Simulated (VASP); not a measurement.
Level of theory: LDA (Ceperley-Alder, Perdew-Zunger), VASP's LDA PAW potentials (set 64) (plane waves; VASP 6.6.1). For the first row: Settings: 520 eV cut-off, 10×10×10 Γ-centred mesh, first-order Methfessel-Paxton smearing of 0.10 eV, potentials Sn_d.

```
system        energy (eV/atom)
------------  ----------------
Sn (diamond)           -4.4698
Sn atom                -0.4817
```

Atoms are spin-polarised in a large box without symmetry, with the spin fixed by Hund's rule, and may not be in the lowest state of each functional; no zero-point energy is added. Spin–orbit coupling is left out; it lowers the open-shell Sn atom more than the solid, so part of the gap to the measured cohesive energy comes from it.

Problem. Work out the cohesive energy per atom of Sn from the energies in the table.

Solution. The references average (2×(-0.4817))/2 = -0.4817 eV, so the cohesive energy is -0.4817 − (-4.4698) = 3.988 eV/atom. Measured: 3.160 eV/atom at 0 K (as given by Daniel Mejia-Rodriguez et al., Physical Review B (2018), arXiv:1807.09216; static lattice: zero-point vibration energy added).

The compound is Sn in the diamond structure, grey tin, stable below 13 °C.
